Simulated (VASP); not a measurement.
# Be5Pd in VASP: a series of runs, part 2 of 2

VASP 6.6.1. The steps go on from the part before.

## (4) Single point, r2SCAN

Input file POSCAR:

```
Be5Pd
1.0
    0.0448188000      3.0103294000      3.0103294000
    3.0103294000      0.0448188000      3.0103294000
    3.0103294000      3.0103294000      0.0448188000
Be Pd
5 1
Direct
    0.2500000000      0.2500000000      0.2500000000
    0.6246100000      0.6246100000      0.6246100000
    0.1261600000      0.6246100000      0.6246100000
    0.6246100000      0.1261600000      0.6246100000
    0.6246100000      0.6246100000      0.1261600000
    0.0000000000      0.0000000000      0.0000000000
```

Input file INCAR.step1:

```
SYSTEM = Be5Pd
ALGO     = Normal         ! electronic algorithm
EDIFF    = 1E-4           ! SCF threshold, eV
ENCUT    = 520            ! plane-wave cutoff, eV
GGA      = PE             ! functional
ISMEAR   = -1             ! smearing method
LASPH    = .True.         ! aspherical terms in the spheres
LCHARG   = .False.        ! write CHGCAR
LREAL    = .False.        ! projectors in reciprocal space
LWAVE    = .True.         ! write WAVECAR
NBANDS   = 19             ! bands
NELM     = 60             ! most SCF steps
PREC     = Accurate       ! precision mode
SIGMA    = 0.1            ! smearing width, eV
```

Input file INCAR.step2:

```
SYSTEM = Be5Pd
ALGO     = Normal         ! electronic algorithm
EDIFF    = 1E-6           ! SCF threshold, eV
ENCUT    = 520            ! plane-wave cutoff, eV
ISIF     = 2              ! what is computed and relaxed
ISMEAR   = -1             ! smearing method
ISTART   = 1            
LASPH    = .True.         ! aspherical terms in the spheres
LCHARG   = .False.        ! write CHGCAR
LMIXTAU  = .True.       
LREAL    = .False.        ! projectors in reciprocal space
LWAVE    = .False.        ! write WAVECAR
METAGGA  = R2SCAN         ! meta-GGA
NBANDS   = 19             ! bands
NELM     = 60             ! most SCF steps
PREC     = Accurate       ! precision mode
SIGMA    = 0.1            ! smearing width, eV
```

Input file KPOINTS:

```
k-points
0
Gamma
  10 10 10
  0 0 0
```

Potentials or basis: VASP PAW PBE potentials, release 64 (Be, Pd).

The run is started by

```sh
cat potpaw_PBE.64/Be/POTCAR potpaw_PBE.64/Pd/POTCAR > POTCAR
cp INCAR.step1 INCAR
mpirun -np 1 vasp_std > vasp.out
cp INCAR.step2 INCAR
mpirun -np 1 vasp_std > vasp.out
```

OUTCAR:

```text
SYSTEM = Be5Pd
   EDIFF = 1E-6
   ENCUT = 520
   ISIF = 2
   ISMEAR = -1
   ISTART = 1
   LASPH = .True.
   LREAL = .False.
   METAGGA = R2SCAN
   NELM = 60
   PREC = Accurate

 ion  position               nearest neighbor table
   1  0.250  0.250  0.250-   6 2.57   6 2.57   6 2.57   6 2.63
   2  0.625  0.625  0.625-   3 2.12   4 2.12   5 2.12   3 2.14   4 2.14   5 2.14   6 2.46   6 2.46
                             6 2.46
   3  0.126  0.625  0.625-   4 2.09   5 2.09   4 2.10   5 2.10   2 2.12   2 2.14   6 2.47   6 2.47
[... 741 lines left out ...]
  -------------------------------------------------------------------------------------
  Total        0.1024625      0.1024625      0.1024625     -0.7180893     -0.7180893     -0.7180893
  in kB        3.0775971      3.0775971      3.0775971    -21.5687533    -21.5687533    -21.5687533
  external PRESSURE =       3.0775971 kB  Pullay stress =       0.0000000 kB

 VOLUME and BASIS-vectors are now :
 -----------------------------------------------------------------------------
  energy-cutoff  :      520.00
  volume of cell :       53.34
      direct lattice vectors                 reciprocal lattice vectors
     0.044818800  3.010329400  3.010329400    -0.169850879  0.167359179  0.167359179
     3.010329400  0.044818800  3.010329400     0.167359179 -0.169850879  0.167359179
     3.010329400  3.010329400  0.044818800     0.167359179  0.167359179 -0.169850879

 POSITION                                       TOTAL-FORCE (eV/Angst)
 -----------------------------------------------------------------------------------
      1.51637      1.51637      1.51637        -0.015073     -0.015073     -0.015073
      3.78856      3.78856      3.78856         0.026583      0.026583      0.026583
      3.76622      2.28806      2.28806         0.072663     -0.017992     -0.017992
      2.28806      3.76622      2.28806        -0.017992      0.072663     -0.017992
      2.28806      2.28806      3.76622        -0.017992     -0.017992      0.072663
      0.00000      0.00000      0.00000        -0.048189     -0.048189     -0.048189
 -----------------------------------------------------------------------------------
    total drift:                                0.000026      0.000026      0.000026

  FREE ENERGIE OF THE ION-ELECTRON SYSTEM (eV)
  ---------------------------------------------------
  free  energy   TOTEN  =       -46.5762539706 eV

  energy  without entropy=      -46.5497008044  energy(sigma->0) =      -46.56297739
```

OUTCAR.step1:

```text
SYSTEM = Be5Pd
   EDIFF = 1E-4
   ENCUT = 520
   GGA = PE
   ISMEAR = -1
   LASPH = .True.
[... 769 lines left out ...]
      2.28806      3.76622      2.28806        -0.012170      0.069205     -0.012170
      2.28806      2.28806      3.76622        -0.012170     -0.012170      0.069205
      0.00000      0.00000      0.00000        -0.048984     -0.048984     -0.048984
 -----------------------------------------------------------------------------------
    total drift:                               -0.000226     -0.000226     -0.000226

  FREE ENERGIE OF THE ION-ELECTRON SYSTEM (eV)
  ---------------------------------------------------
  free  energy   TOTEN  =       -25.9154606372 eV

  energy  without entropy=      -25.8872981726  energy(sigma->0) =      -25.90137940
```

OSZICAR.step1:

```text
N       E                     dE             d eps       ncg     rms          rms(c)
DAV:   1     0.568610138205E+02    0.56861E+02   -0.84915E+03  4408   0.925E+02
DAV:   2    -0.270337463468E+02   -0.83895E+02   -0.78963E+02  4869   0.195E+02
DAV:   3    -0.298805041303E+02   -0.28468E+01   -0.28058E+01  6167   0.354E+01
DAV:   4    -0.299083957347E+02   -0.27892E-01   -0.27864E-01  5294   0.375E+00
DAV:   5    -0.299089010098E+02   -0.50528E-03   -0.50523E-03  5707   0.510E-01    0.157E+01
DAV:   6    -0.283480688272E+02    0.15608E+01   -0.33989E+01  4585   0.532E+01    0.145E+01
DAV:   7    -0.259984089816E+02    0.23497E+01   -0.53933E+00  4597   0.281E+01    0.162E+00
DAV:   8    -0.259368489110E+02    0.61560E-01   -0.39016E-01  5291   0.514E+00    0.123E+00
DAV:   9    -0.259172402940E+02    0.19609E-01   -0.23602E-02  5532   0.156E+00    0.338E-01
DAV:  10    -0.259154992728E+02    0.17410E-02   -0.19062E-03  5034   0.398E-01    0.928E-02
DAV:  11    -0.259154606372E+02    0.38636E-04   -0.10432E-04  3578   0.851E-02
   1 F= -.25915461E+02 E0= -.25901379E+02  d E =-.281625E-01
```

It took 10 min on 1 thread of AMD EPYC 9755, shared host; peak memory 0.22 GiB.

What came out:

- Free energy: -46.5763 eV
- Pressure: 0.3 GPa
- Largest force: 0.083 eV/Å
- Band gap on the k mesh: zero (bands 10 and 11 overlap by 0.53 eV)

Forces on the atoms (eV/Å):
```
Be  -0.015 -0.015 -0.015
Be   0.027  0.027  0.027
Be   0.073 -0.018 -0.018
Be  -0.018  0.073 -0.018
Be  -0.018 -0.018  0.073
Pd  -0.048 -0.048 -0.048
```

Stress tensor (GPa, compression positive):
```
 0.31 -2.16 -2.16
-2.16  0.31 -2.16
-2.16 -2.16  0.31
```

Caveat: the PAW data sets were made with another functional, which shifts forces and pressure a little.

## (5) The runs side by side

| cell | gap on the mesh (eV) | pressure (GPa) | largest force (eV/Å) |
| --- | --- | --- | --- |
| a = 4.194 Å, angles 61.0°, 6 atoms | none | 0.3 | 0.10 |
| a = 4.226 Å, angles 60.0°, 6 atoms | none | 0.2 | 0.06 |
| a = 4.257 Å, angles 59.0°, 6 atoms | none | 0.3 | 0.08 |

Alike in all rows: task single point; level r2SCAN; potentials or basis VASP PAW PBE potentials, release 64 (Be, Pd); no spin polarisation; k mesh 10 × 10 × 10; cutoff (eV) 520; smearing fermi-dirac 0.1 eV.

Caveats: the PAW data sets were made with another functional, which shifts forces and pressure a little.

Absolute energies hang on the potentials; compare differences alone.
